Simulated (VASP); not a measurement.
# ScCu2 (I4/mmm) in VASP: further runs, part 2 of 2

VASP 6.6.1.

### Step 4. Single point, PBEsol (uniaxial strain along c: +4.5 %)

The input, INCAR:

```
PREC     = Accurate       # precision mode
ENCUT    = 520            # plane-wave cutoff, eV
EDIFF    = 1E-6           # SCF threshold, eV
ISMEAR   = 0              # smearing method
SIGMA    = 0.1            # smearing width, eV
LREAL    = False          # projectors in reciprocal space
LASPH    = True           # aspherical terms in the spheres
NELM     = 100            # most SCF steps
ALGO     = Fast           # electronic algorithm
ISIF     = 2              # what is computed and relaxed
LWAVE    = False          # write WAVECAR
LCHARG   = True           # write CHGCAR
GGA      = PS             # functional
LELF     = True           # ELF
LVHAR    = True         
NBANDS   = 42             # bands
```

The input, KPOINTS:

```
regular mesh
0
Gamma
  12 12 6
```

The input, POSCAR:

```
ScCu2
1.0
    3.2135264325      0.0000000000      0.0000000000
    0.0000000000      3.2135264325      0.0000000000
    0.0000000000      0.0000000000      8.6172923412
Sc Cu
2 4
Direct
    0.0000000000      0.0000000000      0.0000000000
    0.5000000000      0.5000000000      0.5000000000
    0.5000000000      0.5000000000      0.1772822281
    0.0000000000      0.0000000000      0.3227177719
    0.0000000000      0.0000000000      0.6772822281
    0.5000000000      0.5000000000      0.8227177719
```

Potentials or basis: VASP PAW PBE potentials, release 64 (Sc_sv, Cu).

Run with:

```console
> cat potpaw_PBE.64/Sc_sv/POTCAR potpaw_PBE.64/Cu/POTCAR > POTCAR
> mpirun -np 1 vasp_std > vasp.out
```

OUTCAR:

```text
PREC = Accurate
   ENCUT = 520
   EDIFF = 1E-6
   ISMEAR = 0
   LREAL = False
   LASPH = True
   NELM = 100
   ISIF = 2
   GGA = PS

 ion  position               nearest neighbor table
   1  0.000  0.000  0.000-   3 2.74   6 2.74   3 2.74   6 2.74   3 2.74   6 2.74   3 2.74   6 2.74
                             5 2.78   4 2.78
   2  0.500  0.500  0.500-   4 2.74   5 2.74   4 2.74   5 2.74   4 2.74   5 2.74   4 2.74   5 2.74
                             3 2.78   6 2.78
   3  0.500  0.500  0.177-   4 2.60   4 2.60   4 2.60   4 2.60   1 2.74   1 2.74   1 2.74   1 2.74
                             2 2.78
   4  0.000  0.000  0.323-   3 2.60   3 2.60   3 2.60   3 2.60   2 2.74   2 2.74   2 2.74   2 2.74
                             1 2.78
   5  0.000  0.000  0.677-   6 2.60   6 2.60   6 2.60   6 2.60   2 2.74   2 2.74   2 2.74   2 2.74
                             1 2.78
   6  0.500  0.500  0.823-   5 2.60   5 2.60   5 2.60   5 2.60   1 2.74   1 2.74   1 2.74   1 2.74
                             2 2.78

  LATTYP: Found a simple tetragonal cell.
 ALAT       =     3.2135264325
 C/A-ratio  =     2.6815688379

  Lattice vectors:

 A1 = (   3.2135264325,   0.0000000000,   0.0000000000)
 A2 = (   0.0000000000,   3.2135264325,   0.0000000000)
 A3 = (   0.0000000000,   0.0000000000,   8.6172923412)

Analysis of symmetry for initial positions (statically):
=====================================================================
 Subroutine PRICEL returns following result:

  LATTYP: Found a body centered tetragonal cell.
 ALAT       =     3.2135264325
 C/A-ratio  =     2.6815688379

  Lattice vectors:

 A1 = (  -1.6067632162,   1.6067632162,   4.3086461706)
 A2 = (   1.6067632163,  -1.6067632162,   4.3086461706)
 A3 = (   1.6067632162,   1.6067632163,  -4.3086461706)

   2 primitive cells build up your supercell.

 Routine SETGRP: Setting up the symmetry group for a
 simple tetragonal supercell.

 Subroutine GETGRP returns: Found 16 space group operations
 (whereof 16 operations were pure point group operations)
[... 152 lines left out ...]
  Thomas-Fermi vector in A             =   2.595730
   LORBIT       =      0    0 simple, 1 ext, 2 COOP (PROOUT), +10 PAW based schemes
   GGA     = PS    functional components
   LHFCALC =     F    Hartree Fock is set to
   AEXX    =    0.0000 exact exchange contribution
   IVDW    =     0    specifies the selected vdW correction
   LEPSILON=     F    determine dielectric tensor
   LRPA    =     F    only Hartree local field effects (RPA)
 non-spin polarized calculation
 RMM-DIIS sequential band-by-band and
 Gauss-broadening in eV      SIGMA  =   0.10
  energy-cutoff  :      520.00
  volume of cell :       88.99
 maximum number of plane-waves:      2428
 NGX is ok and might be reduce to    24
   NGX = 11   NGY = 11   NGZ = 33

 number of electron      66.0000049 magnetization

 Free energy of the ion-electron system (eV)
  ---------------------------------------------------
  ext. energy  EPLUGINS =         0.00000000
  ---------------------------------------------------
  free energy    TOTEN  =       -31.88441210 eV

  energy without entropy =      -31.87290955  energy(sigma->0) =      -31.87866083

 E-fermi :   6.1359     XC(G=0): -11.9050

 val. band max:        6.1232843151   @ k =   0.3333   0.2500   0.1667
 cond. band min:       6.1430122392   @ k =   0.4167   0.0000   0.0000
 fundamental gap:      0.0197279242
 Fermi energy:         6.1358820682

 k-point     1 :       0.0000    0.0000    0.0000
  band No.  band energies     occupation
      1     -42.9879      2.00000
      2     -42.9873      2.00000
      3     -21.7634      2.00000
      4     -21.7506      2.00000
      5     -21.6025      2.00000
      6     -21.6025      2.00000
[... 1069 lines left out ...]
     41       9.5883      0.00000
     42       9.6581      0.00000

 [... further k-points ...]

------------------------ aborting loop because EDIFF is reached ----------------------------------------

  FORCE on cell =-STRESS in cart. coord.  units (eV):
  Direction    XX          YY          ZZ          XY          YZ          ZX
  --------------------------------------------------------------------------------------
  -------------------------------------------------------------------------------------
  Total       -0.2624696     -0.2624696     -2.7205166      0.0000000      0.0000000      0.0000000
  in kB       -4.7255794     -4.7255794    -48.9809701      0.0000000      0.0000000      0.0000000
  external PRESSURE =     -19.4773763 kB  Pullay stress =       0.0000000 kB

 VOLUME and BASIS-vectors are now :
 -----------------------------------------------------------------------------
  energy-cutoff  :      520.00
  volume of cell :       88.99
      direct lattice vectors                 reciprocal lattice vectors
     3.213526433  0.000000000  0.000000000     0.311184619  0.000000000  0.000000000
     0.000000000  3.213526433  0.000000000     0.000000000  0.311184619  0.000000000
     0.000000000  0.000000000  8.617292341     0.000000000  0.000000000  0.116045732

 POSITION                                       TOTAL-FORCE (eV/Angst)
 -----------------------------------------------------------------------------------
      0.00000      0.00000      0.00000         0.000000      0.000000      0.000000
      1.60676      1.60676      4.30865        -0.000000     -0.000000      0.000000
      1.60676      1.60676      1.52769         0.000000     -0.000000      0.058559
      0.00000      0.00000      2.78095        -0.000000      0.000000     -0.058559
      0.00000      0.00000      5.83634         0.000000     -0.000000      0.058559
      1.60676      1.60676      7.08960        -0.000000     -0.000000     -0.058559
 -----------------------------------------------------------------------------------
    total drift:                                0.000000     -0.000000      0.000000

  FREE ENERGIE OF THE ION-ELECTRON SYSTEM (eV)
  ---------------------------------------------------
  free  energy   TOTEN  =       -31.8844121026 eV

  energy  without entropy=      -31.8729095541  energy(sigma->0) =      -31.87866083
```

OSZICAR:

```text
N       E                     dE             d eps       ncg     rms          rms(c)
DAV:   1     0.755012070843E+03    0.75501E+03   -0.28415E+04  9448   0.232E+03
DAV:   2     0.506017968991E+02   -0.70441E+03   -0.68889E+03  9976   0.598E+02
[... 10 lines left out ...]
RMM:  13    -0.318847241973E+02   -0.60035E-03   -0.59572E-03 11653   0.637E-01    0.201E-01
RMM:  14    -0.318843363630E+02    0.38783E-03   -0.24498E-03 12088   0.433E-01    0.582E-02
RMM:  15    -0.318843994703E+02   -0.63107E-04   -0.11803E-03 13747   0.151E-01    0.105E-02
RMM:  16    -0.318844152989E+02   -0.15829E-04   -0.15919E-04 13125   0.618E-02    0.134E-02
RMM:  17    -0.318844128025E+02    0.24963E-05   -0.60512E-05 10970   0.856E-02    0.120E-02
RMM:  18    -0.318844119663E+02    0.83625E-06   -0.17068E-05 10735   0.384E-02    0.440E-03
RMM:  19    -0.318844121026E+02   -0.13635E-06   -0.51752E-06  8783   0.136E-02
   1 F= -.31884412E+02 E0= -.31878661E+02  d E =-.115025E-01
```

stdout:

```text
POSCAR found type information on POSCAR ScCu
 POSCAR found :  2 types and       6 ions
 scaLAPACK will be used
 -----------------------------------------------------------------------------
|                                                                             |
|                                                                             |
|     You enforced a specific xc type in the INCAR file but a different       |
|     I HOPE YOU KNOW WHAT YOU ARE DOING!                                     |
|                                                                             |
 -----------------------------------------------------------------------------

 LDA part: xc-table for (Slater+PW92), standard interpolation
 POSCAR, INCAR and KPOINTS ok, starting setup
 FFT: planning ... GRIDC
 FFT: planning ... GRID_SOFT
 FFT: planning ... GRID
 WAVECAR not read
 entering main loop
```

It took 11 min on 1 thread of AMD EPYC 7R13, shared host; peak memory 0.43 GiB.

What came out:

| Item | Value |
| --- | --- |
| Free energy | -31.8844 eV |
| Pressure | -1.9 GPa |
| Largest force | 0.059 eV/Å |
| Band gap on the k mesh | zero (bands 33 and 34 overlap by 1.88 eV) |

Forces in eV/Å, atoms in the order of the input:
```
Sc   0.000  0.000  0.000
Sc   0.000  0.000  0.000
Cu   0.000  0.000  0.059
Cu   0.000  0.000 -0.059
Cu   0.000  0.000  0.059
Cu   0.000  0.000 -0.059
```

Levels at points of the mesh, in eV from the Fermi level:
```tsv
k point	band 29	band 30	band 31	band 32	band 33	band 34	band 35	band 36	band 37	band 38
(0.00, 0.00, 0.00)	-2.38	-2.35	-2.30	-0.86	0.63	0.66	1.71	1.92	1.92	2.38
(0.50, 0.00, 0.00)	-2.23	-2.23	-1.77	-1.77	-0.56	-0.56	1.00	1.00	1.41	1.41
(0.50, 0.50, 0.00)	-1.68	-1.68	-1.45	-1.45	-0.42	-0.42	1.60	1.60	1.77	1.77
(0.00, 0.00, 0.50)	-2.34	-2.34	-1.90	-1.90	0.65	0.65	2.22	2.22	2.32	2.32
(0.50, 0.00, 0.50)	-2.26	-2.26	-1.75	-1.75	0.31	0.31	0.48	0.48	1.25	1.25
(0.50, 0.50, 0.50)	-1.64	-1.64	-1.05	-1.05	-1.05	-1.05	1.55	1.55	2.76	2.76
```

Caveat: the cell differs from its parent crystal (uniaxial strain along c: +4.5 %); the PAW data sets were made with another functional, which shifts forces and pressure a little.

### Step 5. Overview

| cell | further INCAR settings | gap on the mesh (eV) | pressure (GPa) | largest force (eV/Å) |
| --- | --- | --- | --- | --- |
| a = 3.226, b = 3.226, c = 8.494 Å, 6 atoms, atomic positions A | ALGO = Fast; EDIFF = 1e-07; NBANDS = 42 | none | -1.2 | 0.07 |
| a = 3.200, b = 3.200, c = 8.617 Å, 6 atoms, atomic positions B | ALGO = Fast; EDIFF = 1e-06; NBANDS = 42 | none | -1.0 | - |
| a = 3.214, b = 3.214, c = 8.617 Å, 6 atoms, atomic positions C | ALGO = Fast; EDIFF = 1e-06; NBANDS = 42 | none | -1.9 | 0.06 |

Alike in all rows: task single point; level PBEsol; potentials or basis VASP PAW PBE potentials, release 64 (Sc_sv, Cu); no spin polarisation; k mesh 12 × 12 × 6; cutoff (eV) 520; smearing gaussian 0.1 eV.

Caveats: the PAW data sets were made with another functional, which shifts forces and pressure a little.

Total energies depend on the potentials used, so only differences within one code and one set of settings carry meaning.

The gap in the log of VASP goes by the Fermi energy; the results here count the filled bands.